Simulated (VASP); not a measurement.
# Cs11Br8O2 (a cell with a defect) in VASP: single point with PBEsol

Aim: the single point of Cs11Br8O2 (a cell with a defect) with PBEsol.

Everything below comes from runs of VASP 6.6.1. Logs are shortened: lines on timing, memory, paths and dates and some standing lists are left out, and cuts for length are marked.

## 1. The cell of the first run

The cell holds a defect, 21 atoms: a = 9.703 Å, b = 9.703 Å, c = 9.703 Å, α = 88.58°, β = 88.58°, γ = 88.58°.

## 2. Single point, PBEsol

Input file INCAR:

```
SYSTEM = Cs11Br8O2
PREC = Accurate
ENCUT = 520
EDIFF = 1E-6
ISMEAR = -1
SIGMA = 0.01
LREAL = Auto
LASPH = .TRUE.
NELM = 80
ALGO = Normal
ISIF = 2
LWAVE = .FALSE.
LCHARG = .FALSE.
GGA = PS
NELECT = 168.0
NBANDS = 100
```

Input file KPOINTS:

```
Automatic mesh
0
Gamma
  1 1 1
  0.25 0.25 0.25
```

Input file POSCAR:

```
Cs11Br8O2
1.0
    6.7753868730      3.9117714350      5.7397242777
   -6.7753868730      3.9117714350      5.7397242777
    0.0000000000     -7.8235428700      5.7397242777
Cs Br O
11 8 2
Direct
    0.0574285353      0.7218337525      0.9224586707
    0.2756303672      0.0706241319      0.9485567164
    0.4430988138      0.5726762362      0.7614898123
    0.0665508824      0.9124025223      0.2832723097
    0.4336705947      0.2373644860      0.5656731940
    0.5492049021      0.7704292095      0.4336587948
    0.8085811969      0.4489148037      0.5545420864
    0.9346042111      0.0699072259      0.7241246891
    0.5292631916      0.4342726315      0.2316792351
    0.7172560428      0.9348578863      0.0537078677
    0.9393334555      0.2734600624      0.0848920691
    0.1325043920      0.3718394811      0.7758408477
    0.2491525314      0.8862231218      0.6327508330
    0.6305978011      0.2575665551      0.8788652459
    0.7508489009      0.7635383653      0.7355237716
    0.2404418817      0.2248588407      0.2698771246
    0.3746505938      0.7536329696      0.1083287186
    0.7489696324      0.1188146949      0.3757658875
    0.8456438777      0.6269118922      0.2234382586
   -0.0030552570     -0.0032257414      0.0016375679
    0.5409296199      0.4945251087      0.5064426843
```

Potentials or basis: VASP PAW PBE potentials, release 64 (Cs_sv, Br, O).

Started as:

```
> cat potpaw_PBE.64/Cs_sv/POTCAR potpaw_PBE.64/Br/POTCAR potpaw_PBE.64/O/POTCAR > POTCAR
> mpirun -np 1 vasp_std > vasp.out
```

OUTCAR:

```text
SYSTEM = Cs11Br8O2
   PREC = Accurate
   ENCUT = 520
   EDIFF = 1E-6
   ISMEAR = -1
   LREAL = Auto
   LASPH = .TRUE.
   NELM = 80
   ISIF = 2
   GGA = PS
   NELECT = 168.0

 ion  position               nearest neighbor table
   1  0.057  0.722  0.922-
   2  0.276  0.071  0.949-
   3  0.443  0.573  0.761-
   4  0.067  0.912  0.283-
   5  0.434  0.237  0.566-
   6  0.549  0.770  0.434-
[... 13 lines left out ...]
  20  0.997  0.997  0.002-
  21  0.541  0.495  0.506-

  LATTYP: Found a trigonal (rhomboedric) cell.
 ALAT       =     9.7032086354
 COS(alpha) =     0.0248589181

  Lattice vectors:

 A1 = (   6.7753868730,   3.9117714350,   5.7397242777)
 A2 = (  -6.7753868730,   3.9117714350,   5.7397242777)
 A3 = (   0.0000000000,  -7.8235428700,   5.7397242777)

Analysis of symmetry for initial positions (statically):
=====================================================================
 Subroutine PRICEL returns:
 Original cell was already a primitive cell.

 Routine SETGRP: Setting up the symmetry group for a
 trigonal (rhombohedral) supercell.

 Subroutine GETGRP returns: Found  1 space group operations
 (whereof  1 operations were pure point group operations)
 out of a pool of 12 trial point group operations.

The static configuration has the point symmetry C_1 .

Analysis of symmetry for dynamics (positions and initial velocities):
=====================================================================
 Subroutine PRICEL returns:
 Original cell was already a primitive cell.

 Routine SETGRP: Setting up the symmetry group for a
 trigonal (rhombohedral) supercell.

 Subroutine GETGRP returns: Found  1 space group operations
 (whereof  1 operations were pure point group operations)
 out of a pool of 12 trial point group operations.

The dynamic configuration has the point symmetry C_1 .

 Subroutine INISYM returns: Found  1 space group operations
 (whereof  1 operations are pure point group operations),
 and found     1 'primitive' translations

----------------------------------------------------------------------------------------

                                     Primitive cell

  volume of cell :     912.7458

[... 98 lines left out ...]
   LSORBIT =      F    spin-orbit coupling
   LASPH  =      T    aspherical Exc in radial PAW
   ENCUT  =  520.0 eV  38.22 Ry    6.18 a.u.  18.04 18.04 18.04*2*pi/ulx,y,z
   NELM   =     80;   NELMIN=  2; NELMDL= -5     # of ELM steps
   EDIFF  = 0.1E-05   stopping-criterion for ELM
   LREAL  =      T    real-space projection
   EDIFFG = 0.1E-04   stopping-criterion for IOM
   NSW    =      0    number of steps for IOM
[... 5 lines left out ...]
   TEBEG  =    0.0;   TEEND  =   0.0 temperature during run
   PSTRESS=    0.0 pullay stress
   NELECT =     168.0000    total number of electrons
   NUPDOWN=      -1.0000    fix difference up-down
   EMIN   =  10.00;   EMAX   =-10.00  energy-range for DOS
   EFERMI =   0.00;   METHOD = LEGACY
   ISMEAR =    -1;   SIGMA  =   0.01  broadening in eV -4-tet -1-fermi 0-gaus
   EFERMI_NEDOS =   21; number of points for ismear=-14 and -15
   IALGO  =     38    algorithm
   IMIX   =      4    mixing-type and parameters
     AMIX     =   0.40;   BMIX     =  1.00
     AMIX_MAG =   1.60;   BMIX_MAG =  1.00
  volume/ion in A,a.u.               =      43.46       293.31
  Fermi-wavevector in a.u.,A,eV,Ry     =   0.931239  1.759787 11.799063  0.867207
  Thomas-Fermi vector in A             =   2.057712
   LORBIT       =      0    0 simple, 1 ext, 2 COOP (PROOUT), +10 PAW based schemes
   GGA     = PS    functional components
   LHFCALC =     F    Hartree Fock is set to
   AEXX    =    0.0000 exact exchange contribution
   IVDW    =     0    specifies the selected vdW correction
   LEPSILON=     F    determine dielectric tensor
   LRPA    =     F    only Hartree local field effects (RPA)
 non-spin polarized calculation
  energy-cutoff  :      520.00
  volume of cell :      912.75
 maximum number of plane-waves:     24651
 NGX is ok and might be reduce to    72
   NGX = 37   NGY = 37   NGZ = 37

 number of electron     167.9999984 magnetization

 Free energy of the ion-electron system (eV)
  ---------------------------------------------------
  ext. energy  EPLUGINS =         0.00000000
  ---------------------------------------------------
  free energy    TOTEN  =       -67.87450654 eV

  energy without entropy =      -67.87450654  energy(sigma->0) =      -67.87450654

 E-fermi :   1.1425     XC(G=0):  -7.4915

 val. band max:        0.8414201297   @ k =   0.2500   0.2500   0.2500
 cond. band min:       3.4159118371   @ k =   0.2500   0.2500   0.2500
 fundamental gap:      2.5744917075
 Fermi energy:         1.1424773718

 k-point     1 :       0.2500    0.2500    0.2500
  band No.  band energies     occupation
      1     -20.7633      2.00000
      2     -20.6987      2.00000
      3     -20.6375      2.00000
      4     -20.6322      2.00000
      5     -20.6177      2.00000
      6     -20.6065      2.00000
[... 88 lines left out ...]
     95       4.8345      0.00000
     96       4.9191      0.00000
 [bands above 96 left out]

------------------------ aborting loop because EDIFF is reached ----------------------------------------

  FORCE on cell =-STRESS in cart. coord.  units (eV):
  Direction    XX          YY          ZZ          XY          YZ          ZX
  --------------------------------------------------------------------------------------
  -------------------------------------------------------------------------------------
  Total        4.1538083      4.9625751      4.2450448     -0.4064170     -0.0846493     -0.1960530
  in kB        7.2913372      8.7109962      7.4514880     -0.7133991     -0.1485881     -0.3441393
  external PRESSURE =       7.8179405 kB  Pullay stress =       0.0000000 kB

 VOLUME and BASIS-vectors are now :
 -----------------------------------------------------------------------------
  energy-cutoff  :      520.00
  volume of cell :      912.75
      direct lattice vectors                 reciprocal lattice vectors
     6.775386873  3.911771435  5.739724278     0.073796524  0.042606443  0.058074799
    -6.775386873  3.911771435  5.739724278    -0.073796524  0.042606443  0.058074799
     0.000000000 -7.823542870  5.739724278     0.000000000 -0.085212886  0.058074799

 POSITION                                       TOTAL-FORCE (eV/Angst)
 -----------------------------------------------------------------------------------
     -4.50160     -4.16860      9.76741         0.032228     -0.005896     -0.020020
      1.38900     -6.06661      7.43186         0.013213      0.019386      0.015129
     -0.87794     -1.98407     10.20101        -0.019312     -0.034589      0.016623
     -5.73097      1.61325      7.24483         0.009846     -0.021106      0.007611
      1.33005     -1.80063      7.09836         0.012600     -0.033178     -0.024249
     -1.49888      1.76936     10.06342        -0.031109      0.026417      0.018859
[... 13 lines left out ...]
      0.00116      7.78616     11.45280         0.007456     -0.005865      0.006534
      0.31441      0.08829      8.85007        -0.013818     -0.000343     -0.015858
 -----------------------------------------------------------------------------------
    total drift:                               -0.008768     -0.005784      0.001791

  FREE ENERGIE OF THE ION-ELECTRON SYSTEM (eV)
  ---------------------------------------------------
  free  energy   TOTEN  =       -67.8745065381 eV

  energy  without entropy=      -67.8745065381  energy(sigma->0) =      -67.87450654
```

OSZICAR:

```text
N       E                     dE             d eps       ncg     rms          rms(c)
DAV:   1     0.133076777829E+04    0.13308E+04   -0.66900E+04   200   0.139E+03
DAV:   2     0.828464685402E+02   -0.12479E+04   -0.12253E+04   268   0.247E+02
DAV:   3    -0.790511583704E+02   -0.16190E+03   -0.16147E+03   224   0.101E+02
[... 14 lines left out ...]
DAV:  18    -0.678745068052E+02   -0.32353E-04   -0.14660E-04   248   0.276E-02    0.179E-02
DAV:  19    -0.678745053667E+02    0.14384E-05   -0.26793E-05   240   0.125E-02    0.114E-02
DAV:  20    -0.678745049606E+02    0.40619E-06   -0.14584E-05   200   0.804E-03    0.269E-03
DAV:  21    -0.678745062645E+02   -0.13039E-05   -0.32491E-06   160   0.440E-03    0.252E-03
DAV:  22    -0.678745065381E+02   -0.27367E-06   -0.41331E-07   160   0.157E-03
   1 F= -.67874507E+02 E0= -.67874507E+02  d E =-.731232E-13
```

Run time: 2.4 min. Hardware: 1 thread of AMD EPYC 9R45 (Zen 5), shared host; peak memory 0.71 GiB.

What came out:

| Property | Result |
| --- | --- |
| Free energy | -67.8745 eV |
| Largest force | 0.053 eV/Å |

Forces in eV/Å, atoms in the order of the input:
```
Cs   0.032 -0.006 -0.020
Cs   0.013  0.019  0.015
Cs  -0.019 -0.035  0.017
Cs   0.010 -0.021  0.008
Cs   0.013 -0.033 -0.024
Cs  -0.031  0.026  0.019
Cs   0.042  0.012  0.030
Cs  -0.006  0.027 -0.013
Cs   0.004  0.031 -0.031
Cs  -0.021 -0.017 -0.014
Cs  -0.030  0.004  0.019
Br  -0.003  0.001 -0.008
Br   0.008  0.001 -0.008
Br  -0.001  0.004  0.013
Br   0.002  0.006 -0.005
Br  -0.005 -0.010  0.011
Br  -0.001  0.002 -0.001
Br  -0.004 -0.006  0.000
Br   0.003  0.001  0.002
O    0.007 -0.006  0.007
O   -0.014  0.000 -0.016
```

Caveat: the k points lie up to 0.65 Å⁻¹ apart; the cell carries a net charge on a neutralising background, which shifts energy and pressure; the cell is charged against a uniform background, so pressure and absolute levels hang on convention; the PAW data sets were made with another functional, which shifts forces and pressure a little; spin-orbit coupling is left out, which moves the levels of the heavy elements.
